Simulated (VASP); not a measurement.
# LaAlH6 (R-3m) in VASP: notebook, part 2 of 2

VASP 6.6.1. Earlier steps stand in the parts before.

**4. Relaxation of cell and atoms, r2SCAN**

This run uses another cell than the first one, of 9.74 Å³/atom.

POSCAR

```
LaAlH6
1.0
    3.2688251400      1.8872570700      2.1040979900
   -3.2688251400      1.8872570700      2.1040979900
    0.0000000000     -3.7745141500      2.1040979900
Al H La
1 6 1
Direct
    0.0000000000      0.0000000000      0.0000000000
    0.9399501200      0.2918228700      0.2918228700
    0.2918228700      0.9399501200      0.2918228700
    0.2918228700      0.2918228700      0.9399501200
    0.0600498800      0.7081771300      0.7081771300
    0.7081771300      0.0600498800      0.7081771300
    0.7081771300      0.7081771300      0.0600498800
    0.5000000000      0.5000000000      0.5000000000
```

INCAR.step1

```
PREC = Accurate
ENCUT = 600
ISMEAR = 0
SIGMA = 0.02
LREAL = F
LASPH = T
NELM = 100
GGA = PE
ALGO = Normal
EDIFF = 1E-4
LWAVE = T
LCHARG = F
```

INCAR.step2

```
PREC = Accurate
ENCUT = 600
EDIFF = 1E-7
ISMEAR = 0
SIGMA = 0.02
LREAL = F
LASPH = T
NELM = 100
ALGO = Normal
ISIF = 3
LWAVE = F
LCHARG = F
METAGGA = R2SCAN
LMIXTAU = T
IBRION = 2
NSW = 100
EDIFFG = -0.005
ISTART = 1
```

KPOINTS

```
regular mesh
0
Gamma
  6 6 6
```

Potentials or basis: VASP PAW PBE potentials, release 64 (Al, H, La).

On the command line:

```sh
> cat potpaw_PBE.64/Al/POTCAR potpaw_PBE.64/H/POTCAR potpaw_PBE.64/La/POTCAR > POTCAR
> cp INCAR.step1 INCAR
> mpirun -np 1 vasp_std > vasp.out
> cp INCAR.step2 INCAR
> mpirun -np 1 vasp_std > vasp.out
```

OUTCAR:

```text
PREC = Accurate
   ENCUT = 600
   EDIFF = 1E-7
   ISMEAR = 0
   LREAL = F
   LASPH = T
   NELM = 100
   ISIF = 3
   METAGGA = R2SCAN
   IBRION = 2
   NSW = 100
   EDIFFG = -0.005
   ISTART = 1

 ion  position               nearest neighbor table
   1  0.000  0.000  0.000-   4 1.73   7 1.73   2 1.73   5 1.73   6 1.73   3 1.73   8 3.16   8 3.16

   2  0.940  0.292  0.292-   1 1.73
   3  0.292  0.940  0.292-   1 1.73
   4  0.292  0.292  0.940-   1 1.73
   5  0.060  0.708  0.708-   1 1.73
   6  0.708  0.060  0.708-   1 1.73
   7  0.708  0.708  0.060-   1 1.73
   8  0.500  0.500  0.500-   1 3.16   1 3.16

  LATTYP: Found a trigonal (rhomboedric) cell.
 ALAT       =     4.3213638380
 COS(alpha) =    -0.1443838167

  Lattice vectors:

 A1 = (   3.2688251400,   1.8872570700,   2.1040979900)
 A2 = (  -3.2688251400,   1.8872570700,   2.1040979900)
 A3 = (   0.0000000000,  -3.7745141500,   2.1040979900)

Analysis of symmetry for initial positions (statically):
=====================================================================
 Subroutine PRICEL returns:
 Original cell was already a primitive cell.

 Routine SETGRP: Setting up the symmetry group for a
 trigonal (rhombohedral) supercell.

 Subroutine GETGRP returns: Found 12 space group operations
 (whereof 12 operations were pure point group operations)
 out of a pool of 12 trial point group operations.

The static configuration has the point symmetry D_3d.

Analysis of symmetry for dynamics (positions and initial velocities):
=====================================================================
 Subroutine PRICEL returns:
 Original cell was already a primitive cell.

 Routine SETGRP: Setting up the symmetry group for a
 trigonal (rhombohedral) supercell.

 Subroutine GETGRP returns: Found 12 space group operations
 (whereof 12 operations were pure point group operations)
 out of a pool of 12 trial point group operations.

The dynamic configuration has the point symmetry D_3d.

 Subroutine INISYM returns: Found 12 space group operations
 (whereof 12 operations are pure point group operations),
 and found     1 'primitive' translations

----------------------------------------------------------------------------------------

                                     Primitive cell

  volume of cell :      77.8825

  direct lattice vectors                    reciprocal lattice vectors
     3.268825140  1.887257070  2.104097990     0.152960155  0.088311587  0.158421012
    -3.268825140  1.887257070  2.104097990    -0.152960155  0.088311587  0.158421012
     0.000000000 -3.774514150  2.104097990     0.000000000 -0.176623173  0.158421012

  length of vectors
     4.321363835  4.321363835  4.321363838     0.237261380  0.237261380  0.237261380

  position of ions in fractional coordinates (direct lattice)
     0.000000000  0.000000000  0.000000000
     0.939950120  0.291822870  0.291822870
     0.291822870  0.939950120  0.291822870
     0.291822870  0.291822870  0.939950120
     0.060049880  0.708177130  0.708177130
     0.708177130  0.060049880  0.708177130
     0.708177130  0.708177130  0.060049880
     0.500000000  0.500000000  0.500000000

  ion indices of the primitive-cell ions
   primitive index   ion index
                 1           1
                 2           2
                 3           3
[... 84 lines left out ...]
   ISYM   =      2    0-nonsym 1-usesym 2-fastsym
   POTIM  = 0.5000    time-step for ionic-motion
   TEBEG  =    0.0;   TEEND  =   0.0 temperature during run
   PSTRESS=    0.0 pullay stress
   NELECT =      20.0000    total number of electrons
   NUPDOWN=      -1.0000    fix difference up-down
   EMIN   =  10.00;   EMAX   =-10.00  energy-range for DOS
   EFERMI =   0.00;   METHOD = LEGACY
   ISMEAR =     0;   SIGMA  =   0.02  broadening in eV -4-tet -1-fermi 0-gaus
   EFERMI_NEDOS =   21; number of points for ismear=-14 and -15
   IALGO  =     38    algorithm
   IMIX   =      4    mixing-type and parameters
     AMIX     =   0.40;   BMIX     =  1.00
     AMIX_MAG =   1.60;   BMIX_MAG =  1.00
  volume/ion in A,a.u.               =       9.74        65.70
  Fermi-wavevector in a.u.,A,eV,Ry     =   1.040570  1.966393 14.732211  1.082787
  Thomas-Fermi vector in A             =   2.175152
   LORBIT       =      0    0 simple, 1 ext, 2 COOP (PROOUT), +10 PAW based schemes
   METAGGA = R2SCAN    functional components
   LHFCALC =     F    Hartree Fock is set to
   AEXX    =    0.0000 exact exchange contribution
   IVDW    =     0    specifies the selected vdW correction
   LEPSILON=     F    determine dielectric tensor
   LRPA    =     F    only Hartree local field effects (RPA)
 conjugate gradient relaxation of ions
 non-spin polarized calculation
 Gauss-broadening in eV      SIGMA  =   0.02
  energy-cutoff  :      600.00
  volume of cell :       77.88
 maximum number of plane-waves:      2618
 NGX is ok and might be reduce to    36
   NGX = 17   NGY = 17   NGZ = 17

--------------------------------------- Ionic step        1  -------------------------------------------

 number of electron      19.9999999 magnetization

 Free energy of the ion-electron system (eV)
  ---------------------------------------------------
  ext. energy  EPLUGINS =         0.00000000
  ---------------------------------------------------
  free energy    TOTEN  =       -60.67878658 eV

  energy without entropy =      -60.67878658  energy(sigma->0) =      -60.67878658

------------------------ aborting loop because EDIFF is reached ----------------------------------------

  FORCE on cell =-STRESS in cart. coord.  units (eV):
  Direction    XX          YY          ZZ          XY          YZ          ZX
  --------------------------------------------------------------------------------------
  -------------------------------------------------------------------------------------
  Total       -0.3121419     -0.3121419     -0.5142421      0.0000000      0.0000000      0.0000000
  in kB       -6.4212956     -6.4212955    -10.5788455      0.0000000      0.0000000      0.0000000
  external PRESSURE =      -7.8071455 kB  Pullay stress =       0.0000000 kB
[... 107 lines left out ...]
  FREE ENERGIE OF THE ION-ELECTRON SYSTEM (eV)
  ---------------------------------------------------
  free  energy   TOTEN  =       -60.6807295400 eV

  energy  without entropy=      -60.6807295400  energy(sigma->0) =      -60.68072954

[... ionic steps 4 to 7 ...]

--------------------------------------- Ionic step        8  -------------------------------------------

 number of electron      19.9999999 magnetization

------------------------ aborting loop because EDIFF is reached ----------------------------------------
[... 79 lines left out ...]
--------------------------------------- Ionic step       10  -------------------------------------------

 number of electron      20.0000000 magnetization

 Free energy of the ion-electron system (eV)
  ---------------------------------------------------
  ext. energy  EPLUGINS =         0.00000000
  ---------------------------------------------------
  free energy    TOTEN  =       -60.68090960 eV

  energy without entropy =      -60.68090960  energy(sigma->0) =      -60.68090960

 E-fermi :   3.5191     XC(G=0):  -9.8594

 val. band max:        3.4075967036   @ k =   0.5000   0.0000   0.0000
 cond. band min:       6.3719072996   @ k =   0.0000   0.0000   0.0000
 fundamental gap:      2.9643105960
 Fermi energy:         3.5191190842

 k-point     1 :       0.0000    0.0000    0.0000
  band No.  band energies     occupation
      1     -28.6742      2.00000
      2     -12.0548      2.00000
      3     -11.8194      2.00000
      4     -11.8194      2.00000
      5      -4.4517      2.00000
      6       1.1754      2.00000
      7       1.1754      2.00000
      8       1.6090      2.00000
      9       1.6090      2.00000
     10       1.6979      2.00000
     11       6.3719      0.00000
     12       7.5829      0.00000
     13       7.6481      0.00000
     14       7.7338      0.00000
[... 401 lines left out ...]
      2     -12.2434      2.00000
      3     -12.1142      2.00000
      4     -11.9154      2.00000
      5      -2.5694      2.00000
      6      -0.4673      2.00000
      7       0.0624      2.00000
      8       0.7991      2.00000
      9       1.9222      2.00000
     10       2.7427      2.00000
     11       6.8990      0.00000
     12       7.2499      0.00000
     13       7.5915      0.00000
     14       7.7324      0.00000
     15       7.7933      0.00000

 [... further k-points ...]

------------------------ aborting loop because EDIFF is reached ----------------------------------------

  FORCE on cell =-STRESS in cart. coord.  units (eV):
  Direction    XX          YY          ZZ          XY          YZ          ZX
  --------------------------------------------------------------------------------------
  -------------------------------------------------------------------------------------
  Total        0.0047124      0.0047124     -0.0007904      0.0000000      0.0000000     -0.0000000
  in kB        0.0979602      0.0979602     -0.0164315      0.0000000      0.0000000     -0.0000000
  external PRESSURE =       0.0598296 kB  Pullay stress =       0.0000000 kB
[... 23 lines left out ...]
  FREE ENERGIE OF THE ION-ELECTRON SYSTEM (eV)
  ---------------------------------------------------
  free  energy   TOTEN  =       -60.6809095954 eV

  energy  without entropy=      -60.6809095954  energy(sigma->0) =      -60.68090960

 reached required accuracy - stopping structural energy minimisation
```

Run time: 54 min. Hardware: 1 thread of Oxide Virtual Turin-like, shared host; peak memory 0.25 GiB.

Results:

- Free energy: -60.6809 eV
- Relaxed volume: 9.63 Å³/atom
- Relaxed cell: a = 4.306 Å, b = 4.306 Å, c = 4.306 Å, α = 98.30°, β = 98.30°, γ = 98.30°
- Space group after relaxing (to 0.1 Å): R-3m (No. 166)
- Energy gained by relaxing: 0.3 meV/atom
- Ionic steps: 10
- Pressure after relaxing: 0.0 GPa
- Largest force after relaxing: 0.003 eV/Å
- Band gap on the k mesh: 2.96 eV (least direct gap 3.55 eV)

Forces on the atoms (eV/Å):
```
Al   0.000  0.000  0.000
H    0.000  0.000 -0.003
H    0.000  0.000 -0.003
H    0.000  0.000 -0.003
H    0.000  0.000  0.003
H    0.000  0.000  0.003
H    0.000  0.000  0.003
La   0.000  0.000  0.000
```

The path:
| step | energy change (eV) | largest force (eV/Å) | pressure (GPa) | volume (Å³) |
| --- | --- | --- | --- | --- |
| 1 | 0.0000 | 0.0243 | -0.78 | 77.88 |
| 2 | -0.0019 | 0.0140 | -0.19 | 77.35 |
| 3 | -0.0019 | 0.0174 | -0.18 | 77.24 |
| 4 | -0.0018 | 0.0266 | 0.14 | 77.01 |
| 5 | -0.0019 | 0.0211 | 0.04 | 77.14 |
| 6 | -0.0019 | 0.0197 | 0.00 | 77.18 |
| 7 | -0.0019 | 0.0185 | -0.03 | 77.20 |
| 8 | -0.0020 | 0.0125 | -0.01 | 77.15 |
| 9 | -0.0021 | 0.0051 | 0.02 | 77.06 |
| 10 | -0.0021 | 0.0034 | 0.01 | 77.07 |

Final structure:
```
Al H La
1.0
     3.25748    1.88071    2.09675
    -3.25748    1.88071    2.09675
     0.00000   -3.76141    2.09675
Al H La
1 6 1
Cartesian
  0.0000 0.0000 0.0000
  2.1093 1.2178 3.1926
  -2.1093 1.2178 3.1926
  0.0000 -2.4356 3.1926
  -2.1093 -1.2178 3.0976
  2.1093 -1.2178 3.0976
  0.0000 2.4356 3.0976
  0.0000 0.0000 3.1451
```

Caveat: the PAW data sets were made with another functional, which shifts forces and pressure a little; spin-orbit coupling is left out, which moves the levels of the heavy elements. A k mesh can miss the band edges.

**5. The runs side by side**

| task | cell | k mesh | cutoff (eV) | gap on the mesh (eV) | pressure (GPa) | largest force (eV/Å) |
| --- | --- | --- | --- | --- | --- | --- |
| single point | a = 4.311 Å, angles 98.3°, 8 atoms, atomic positions A | 6 × 6 × 6 | 520 | 2.96 | -0.4 | 0.01 |
| single point | a = 6.522, b = 6.522, c = 9.202 Å, angles 69.2, 69.2, 60.0°, 32 atoms, atomic positions B | 2 × 2 × 2 | 520 | 2.96 | -0.3 | 0.02 |
| relaxation of cell and atoms | relaxed from a = 4.321 Å, angles 98.3°, 8 atoms, atomic positions C | 6 × 6 × 6 | 600 | 2.96 | 0.0 | - |

Alike in all rows: level r2SCAN; potentials or basis VASP PAW PBE potentials, release 64 (Al, H, La); no spin polarisation; smearing gaussian 0.02 eV.

Caveats: some runs use coarse meshes; the PAW data sets were made with another functional, which shifts forces and pressure a little; spin-orbit coupling is left out, which moves the levels of the heavy elements.

Total energies depend on the potentials used, so only differences within one code and one set of settings carry meaning.
